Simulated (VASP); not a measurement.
Wanted: the native input for a VASP 6.6.1 run.

```
Task                   : md scan
Functional             : PBEsol
Potentials or basis    : VASP PAW PBE potentials, release 64 (Na_pv, H)
Cutoff                 : 390 eV
k mesh                 : 3 × 3 × 3
Occupations            : gaussian, width 0.03 eV
Spin                   : no spin polarisation
Mode name              : optical mode at Gamma along [111]
Step ang               : 0.01
Start ang              : -0.04
Mode mass amu          : 0.96566
Ladder                 : scan
Ladder role            : point
Ladder axis            : EDIFF
Ladder value           : 0.0001
Further INCAR settings : ALGO = Normal; EDIFF = 0.0001; ISYM = 0; IBRION = 0; POTIM = 1; NSW = 9
```

The structure of NaH lies in POSCAR:

```
NaH
1.0
    0.0000000000      2.4400000000      2.4400000000
    2.4400000000      0.0000000000      2.4400000000
    2.4400000000      2.4400000000      0.0000000000
Na H
1 1
Direct
   -0.0001987784     -0.0001987784     -0.0001987784
    0.5045336009      0.5045336009      0.5045336009

    0.0002425097   0.0002425097   0.0002425097
   -0.0055309930  -0.0055309930  -0.0055309930
```

The input as run:

INCAR

```
  GGA = PS
  PREC = Accurate
  ENCUT = 390
  EDIFF = 1E-4
  ALGO = Normal
  LREAL = False
  LASPH = True
  ISMEAR = 0
  SIGMA = 0.03
  ISYM = 0
  LWAVE = False
  LCHARG = False
  IBRION = 0
  SMASS = -2
  POTIM = 1
  NSW = 9
  NELMIN = 4
  KPAR = 2
```

KPOINTS

```
Automatic mesh
0
Gamma
  3 3 3
  0 0 0
```

Potentials or basis: VASP PAW PBE potentials, release 64 (Na_pv, H).

Command:

```console
$ cat potpaw_PBE.64/Na_pv/POTCAR potpaw_PBE.64/H/POTCAR > POTCAR
$ mpirun -np 2 vasp_std > vasp.out
```

Wall time 5.4 s on 2 MPI ranks on Intel(R) Xeon(R) Platinum 8375C CPU @ 2.90GHz (Ice Lake) (shared host), peak memory 0.12 GiB a rank.
